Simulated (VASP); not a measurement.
# InRh (P4mm) in VASP: a series of runs, part 2 of 2

VASP 6.6.1. Earlier steps stand in the parts before.

## (4) Single point, r2SCAN (all In atoms moved -0.100 Å, as atom 1 along Cartesian [0 1 0])

POSCAR

```
InRh
1.0
    3.1960000000      0.0000000000      0.0000000000
    0.0000000000      3.1960000000      0.0000000000
    0.0000000000      0.0000000000      3.1960000000
In Rh
1 1
Direct
    0.5000000000      0.4687108886      0.5000000000
    0.0000000000      0.0000000000      0.0000000000
```

INCAR.step1

```
ALGO = Normal
EDIFF = 1E-4
ENCUT = 520
GGA = PE
ISMEAR = 0
LASPH = True
LCHARG = False
LREAL = False
LWAVE = True
NBANDS = 21
NELM = 80
PREC = Accurate
SIGMA = 0.15
```

INCAR.step2

```
ALGO = Normal
EDIFF = 1E-7
ENCUT = 520
ISIF = 2
ISMEAR = 0
ISTART = 1
LASPH = True
LCHARG = True
LELF = True
LMIXTAU = True
LREAL = False
LVHAR = True
LWAVE = False
METAGGA = R2SCAN
NBANDS = 21
NELM = 80
PREC = Accurate
SIGMA = 0.15
```

KPOINTS

```
k-points
0
Gamma
  16 16 16
```

Command:

```console
$ cat potpaw_PBE.64/In_d/POTCAR potpaw_PBE.64/Rh_pv/POTCAR > POTCAR
$ cp INCAR.step1 INCAR
$ mpirun -np 1 vasp_std > vasp.out
$ cp INCAR.step2 INCAR
$ mpirun -np 1 vasp_std > vasp.out
```

Run time: 3.5 min. Hardware: 1 thread of Intel Xeon 6975P-C (Granite Rapids), shared host; peak memory 0.37 GiB.

It converged, with:

- Free energy: -47.6904 eV
- Pressure: 3.0 GPa
- Largest force: 0.656 eV/Å
- Band gap on the k mesh: zero (band 14 reaches 13.25 eV, above the bottom of band 15 at 10.98 eV)

Forces on the atoms (eV/Å):
```
In   0.000  0.656  0.000
Rh   0.000 -0.656  0.000
```

Stress tensor (GPa, compression positive):
```
3.19 0.00 0.00
0.00 2.48 0.00
0.00 0.00 3.19
```

Levels at points of the mesh, in eV from the Fermi level:
```tsv
k point	band 10	band 11	band 12	band 13	band 14	band 15	band 16	band 17	band 18	band 19
(0.00, 0.00, 0.00)	-3.60	-3.59	-1.38	-1.38	-1.38	4.91	4.91	4.97	11.68	12.04
(0.50, 0.00, 0.00)	-6.49	-3.58	-2.81	-2.79	-1.48	0.04	10.23	11.35	11.41	11.96
(0.00, 0.50, 0.00)	-6.43	-3.58	-2.81	-2.81	-1.49	0.06	10.44	11.28	11.28	12.18
(0.50, 0.50, 0.00)	-3.24	-2.46	-2.39	-1.98	-1.97	-0.57	3.12	3.81	10.71	12.17
(0.50, 0.00, 0.50)	-3.18	-2.50	-2.50	-1.93	-1.93	-0.57	3.12	3.82	10.75	12.22
(0.50, 0.50, 0.50)	-5.06	-5.06	-0.51	-0.50	0.65	4.32	4.32	4.41	5.93	6.00
```

Caveat: the cell differs from its parent crystal (all In atoms moved -0.100 Å, as atom 1 along Cartesian [0 1 0]); the PAW data sets were made with another functional, which shifts forces and pressure a little; spin-orbit coupling is left out, which moves the levels of the heavy elements.

## (5) Single point, r2SCAN (all In atoms moved +0.075 Å, as atom 1 along Cartesian [0 1 0])

POSCAR, as its differences from that of step 4:

```diff
@@ -8,3 +8,3 @@
 Direct
-    0.5000000000      0.4687108886      0.5000000000
+    0.5000000000      0.5234668335      0.5000000000
     0.0000000000      0.0000000000      0.0000000000
```

INCAR.step1

```
SYSTEM = InRh
ALGO = Normal
EDIFF = 1E-4
ENCUT = 520
GGA = PE
ISMEAR = 0
LASPH = .True.
LCHARG = .False.
LREAL = .False.
LWAVE = .True.
NBANDS = 21
NELM = 80
PREC = Accurate
SIGMA = 0.15
```

INCAR.step2

```
SYSTEM = InRh
ALGO = Normal
EDIFF = 1E-6
ENCUT = 520
ISIF = 2
ISMEAR = 0
ISTART = 1
LASPH = .True.
LCHARG = .False.
LMIXTAU = .True.
LREAL = .False.
LWAVE = .False.
METAGGA = R2SCAN
NBANDS = 21
NELM = 80
PREC = Accurate
SIGMA = 0.15
```

KPOINTS

```
k-points
0
Gamma
  16 16 16
  0 0 0
```

Potentials or basis: VASP PAW PBE potentials, release 64 (In_d, Rh_pv).

Command:

```console
$ cat potpaw_PBE.64/In_d/POTCAR potpaw_PBE.64/Rh_pv/POTCAR > POTCAR
$ cp INCAR.step1 INCAR
$ mpirun -np 1 vasp_std > vasp.out
$ cp INCAR.step2 INCAR
$ mpirun -np 1 vasp_std > vasp.out
```

OUTCAR:

```text
SYSTEM = InRh
   EDIFF = 1E-6
   ENCUT = 520
   ISIF = 2
   ISMEAR = 0
   ISTART = 1
   LASPH = .True.
   LREAL = .False.
   METAGGA = R2SCAN
   NELM = 80
   PREC = Accurate

 ion  position               nearest neighbor table
   1  0.500  0.523  0.500-   2 2.73   2 2.73   2 2.73   2 2.73   2 2.81   2 2.81   2 2.81   2 2.81

   2  0.000  0.000  0.000-   1 2.73   1 2.73   1 2.73   1 2.73   1 2.81   1 2.81   1 2.81   1 2.81

  LATTYP: Found a simple cubic cell.
 ALAT       =     3.1960000000

[... 767 lines left out ...]

  FORCE on cell =-STRESS in cart. coord.  units (eV):
  Direction    XX          YY          ZZ          XY          YZ          ZX
  --------------------------------------------------------------------------------------
  -------------------------------------------------------------------------------------
  Total        0.5653208      0.4833621      0.5653208      0.0000000      0.0000000      0.0000000
  in kB       27.7450321     23.7226333     27.7450321      0.0000000      0.0000000      0.0000000
  external PRESSURE =      26.4042325 kB  Pullay stress =       0.0000000 kB

 VOLUME and BASIS-vectors are now :
 -----------------------------------------------------------------------------
  energy-cutoff  :      520.00
  volume of cell :       32.65
      direct lattice vectors                 reciprocal lattice vectors
     3.196000000  0.000000000  0.000000000     0.312891114  0.000000000  0.000000000
     0.000000000  3.196000000  0.000000000     0.000000000  0.312891114  0.000000000
     0.000000000  0.000000000  3.196000000     0.000000000  0.000000000  0.312891114

 POSITION                                       TOTAL-FORCE (eV/Angst)
 -----------------------------------------------------------------------------------
      1.59800      1.67300      1.59800        -0.000000     -0.492301      0.000000
      0.00000      0.00000      0.00000         0.000000      0.492301     -0.000000
 -----------------------------------------------------------------------------------
    total drift:                                0.000000     -0.000450      0.000003

  FREE ENERGIE OF THE ION-ELECTRON SYSTEM (eV)
  ---------------------------------------------------
  free  energy   TOTEN  =       -47.7047486709 eV

  energy  without entropy=      -47.6920531966  energy(sigma->0) =      -47.69840093
```

OUTCAR.step1:

```text
SYSTEM = InRh
   EDIFF = 1E-4
   ENCUT = 520
   GGA = PE
   ISMEAR = 0
   LASPH = .True.
   LREAL = .False.
[... 798 lines left out ...]
      1.59800      1.67300      1.59800        -0.000000     -0.502755      0.000000
      0.00000      0.00000      0.00000         0.000000      0.502755     -0.000000
 -----------------------------------------------------------------------------------
    total drift:                                0.000000     -0.000031      0.000003

  FREE ENERGIE OF THE ION-ELECTRON SYSTEM (eV)
  ---------------------------------------------------
  free  energy   TOTEN  =       -10.5651998583 eV

  energy  without entropy=      -10.5514129208  energy(sigma->0) =      -10.55830639
```

OSZICAR.step1:

```text
N       E                     dE             d eps       ncg     rms          rms(c)
DAV:   1     0.261561621956E+03    0.26156E+03   -0.15492E+04 18150   0.190E+03
DAV:   2     0.198104210114E+01   -0.25958E+03   -0.25037E+03 17465   0.457E+02
DAV:   3    -0.105118662188E+02   -0.12493E+02   -0.12352E+02 19459   0.106E+02
DAV:   4    -0.107966667804E+02   -0.28480E+00   -0.28466E+00 19697   0.153E+01
DAV:   5    -0.108085410538E+02   -0.11874E-01   -0.11874E-01 24021   0.317E+00    0.807E+00
DAV:   6    -0.106138878958E+02    0.19465E+00   -0.55509E-01 20329   0.914E+00    0.341E+00
DAV:   7    -0.105777154128E+02    0.36172E-01   -0.16003E-01 22215   0.494E+00    0.185E+00
DAV:   8    -0.105662764487E+02    0.11439E-01   -0.42500E-02 22174   0.173E+00    0.447E-01
DAV:   9    -0.105652039514E+02    0.10725E-02   -0.23079E-03 21202   0.671E-01    0.490E-02
DAV:  10    -0.105651998583E+02    0.40931E-05   -0.34762E-05 10565   0.102E-01
   1 F= -.10565200E+02 E0= -.10558306E+02  d E =-.137869E-01
```

Run time: 3.3 min. Hardware: 1 thread of Intel Xeon 6975P-C (Granite Rapids), shared host; peak memory 0.37 GiB.

Results:

| Property | Result |
| --- | --- |
| Free energy | -47.7047 eV |
| Pressure | 2.6 GPa |
| Largest force | 0.492 eV/Å |
| Band gap on the k mesh | zero (band 14 reaches 13.25 eV, above the bottom of band 15 at 10.98 eV) |

Forces in eV/Å, atoms in the order of the input:
```
In   0.000 -0.492  0.000
Rh   0.000  0.492  0.000
```

Stress tensor (GPa, compression positive):
```
2.77 0.00 0.00
0.00 2.37 0.00
0.00 0.00 2.77
```

Caveat: the cell differs from its parent crystal (all In atoms moved +0.075 Å, as atom 1 along Cartesian [0 1 0]); the PAW data sets were made with another functional, which shifts forces and pressure a little; spin-orbit coupling is left out, which moves the levels of the heavy elements.

## (6) Single point, r2SCAN (all In atoms moved -0.050 Å, as atom 1 along Cartesian [0 1 0])

POSCAR, as its differences from that of step 5:

```diff
@@ -8,3 +8,3 @@
 Direct
-    0.5000000000      0.5234668335      0.5000000000
+    0.5000000000      0.4843554443      0.5000000000
     0.0000000000      0.0000000000      0.0000000000
```

INCAR.step1

```
  PREC = Accurate
  ENCUT = 520
  ISMEAR = 0
  SIGMA = 0.15
  LREAL = F
  LASPH = T
  NELM = 60
  NBANDS = 21
  GGA = PE
  ALGO = Normal
  EDIFF = 1E-4
  LWAVE = T
  LCHARG = F
```

INCAR.step2

```
  PREC = Accurate
  ENCUT = 520
  EDIFF = 1E-6
  ISMEAR = 0
  SIGMA = 0.15
  LREAL = F
  LASPH = T
  NELM = 60
  ALGO = Normal
  ISIF = 2
  LWAVE = F
  LCHARG = F
  METAGGA = R2SCAN
  LMIXTAU = T
  NBANDS = 21
  ISTART = 1
```

KPOINTS

```
regular mesh
0
Gamma
  16 16 16
```

Potentials or basis: VASP PAW PBE potentials, release 64 (In_d, Rh_pv).

Command:

```console
$ cat potpaw_PBE.64/In_d/POTCAR potpaw_PBE.64/Rh_pv/POTCAR > POTCAR
$ cp INCAR.step1 INCAR
$ mpirun -np 1 vasp_std > vasp.out
$ cp INCAR.step2 INCAR
$ mpirun -np 1 vasp_std > vasp.out
```

Wall time 9.9 min (1 thread of Oxide Virtual Turin-like, shared host); peak memory 0.34 GiB.

The run converged. Its results:

```
Free energy            : -47.7150 eV
Pressure               : 2.4 GPa
Largest force          : 0.328 eV/Å
Band gap on the k mesh : zero (band 14 reaches 13.25 eV, above the bottom of band 15 at 10.99 eV)
```

Forces on the atoms (eV/Å):
```
In   0.000  0.328  0.000
Rh   0.000 -0.328  0.000
```

Stress tensor (GPa, compression positive):
```
2.48 0.00 0.00
0.00 2.30 0.00
0.00 0.00 2.48
```

Levels at points of the mesh, in eV from the Fermi level:
```tsv
k point	band 11	band 12	band 13	band 14	band 15	band 16	band 17	band 18
(0.00, 0.00, 0.00)	-3.59	-1.37	-1.37	-1.37	4.91	4.91	4.92	11.72
(0.50, 0.00, 0.00)	-3.58	-2.81	-2.80	-1.48	0.04	10.38	11.38	11.39
(0.00, 0.50, 0.00)	-3.58	-2.81	-2.81	-1.49	0.05	10.43	11.36	11.36
(0.50, 0.50, 0.00)	-2.46	-2.44	-1.97	-1.97	-0.56	3.12	3.81	10.69
(0.50, 0.00, 0.50)	-2.47	-2.47	-1.96	-1.96	-0.56	3.12	3.81	10.70
(0.50, 0.50, 0.50)	-5.06	-0.50	-0.50	0.65	4.38	4.38	4.40	5.91
```

Caveat: the cell differs from its parent crystal (all In atoms moved -0.050 Å, as atom 1 along Cartesian [0 1 0]); the PAW data sets were made with another functional, which shifts forces and pressure a little; spin-orbit coupling is left out, which moves the levels of the heavy elements.

## (7) Single point, r2SCAN (all In atoms moved +0.025 Å, as atom 1 along Cartesian [0 1 0])

POSCAR, as its differences from that of step 6:

```diff
@@ -8,3 +8,3 @@
 Direct
-    0.5000000000      0.4843554443      0.5000000000
+    0.5000000000      0.5078222778      0.5000000000
     0.0000000000      0.0000000000      0.0000000000
```

INCAR.step1

```
SYSTEM = InRh
  PREC = Accurate
  ENCUT = 520
  ISMEAR = 0
  SIGMA = 0.15
  LREAL = .False.
  LASPH = .True.
  NELM = 60
  NBANDS = 21
  GGA = PE
  ALGO = Normal
  EDIFF = 1E-4
  LWAVE = .True.
  LCHARG = .False.
```

INCAR.step2

```
SYSTEM = InRh
  PREC = Accurate
  ENCUT = 520
  EDIFF = 1E-6
  ISMEAR = 0
  SIGMA = 0.15
  LREAL = .False.
  LASPH = .True.
  NELM = 60
  ALGO = Normal
  ISIF = 2
  LWAVE = .False.
  LCHARG = .True.
  METAGGA = R2SCAN
  LMIXTAU = .True.
  LELF = .True.
  LVHAR = .True.
  NBANDS = 21
  ISTART = 1
```

KPOINTS

```
regular mesh
0
Gamma
  16 16 16
  0 0 0
```

Command:

```console
$ cat potpaw_PBE.64/In_d/POTCAR potpaw_PBE.64/Rh_pv/POTCAR > POTCAR
$ cp INCAR.step1 INCAR
$ mpirun -np 1 vasp_std > vasp.out
$ cp INCAR.step2 INCAR
$ mpirun -np 1 vasp_std > vasp.out
```

Run time: 19 min. Hardware: 1 thread of Oxide Virtual Turin-like, shared host; peak memory 0.34 GiB.

The run converged. Its results:

```
Free energy            : -47.7211 eV
Pressure               : 2.3 GPa
Largest force          : 0.164 eV/Å
Band gap on the k mesh : zero (band 14 reaches 13.25 eV, above the bottom of band 15 at 10.99 eV)
```

Forces in eV/Å, atoms in the order of the input:
```
In   0.000 -0.164  0.000
Rh   0.000  0.164  0.000
```

Levels at points of the mesh, in eV from the Fermi level:
```tsv
k point	band 10	band 11	band 12	band 13	band 14	band 15	band 16	band 17	band 18	band 19
(0.00, 0.00, 0.00)	-3.59	-3.59	-1.37	-1.37	-1.37	4.90	4.90	4.91	11.72	12.07
(0.50, 0.00, 0.00)	-6.49	-3.58	-2.81	-2.81	-1.49	0.04	10.42	11.39	11.39	12.10
(0.00, 0.50, 0.00)	-6.49	-3.58	-2.81	-2.81	-1.49	0.05	10.43	11.38	11.38	12.12
(0.50, 0.50, 0.00)	-3.18	-2.46	-2.46	-1.97	-1.97	-0.56	3.13	3.81	10.68	12.16
(0.50, 0.00, 0.50)	-3.18	-2.46	-2.46	-1.97	-1.97	-0.56	3.13	3.81	10.68	12.17
(0.50, 0.50, 0.50)	-5.06	-5.06	-0.50	-0.50	0.65	4.40	4.40	4.40	5.91	5.91
```

Caveat: the cell differs from its parent crystal (all In atoms moved +0.025 Å, as atom 1 along Cartesian [0 1 0]); the PAW data sets were made with another functional, which shifts forces and pressure a little; spin-orbit coupling is left out, which moves the levels of the heavy elements.
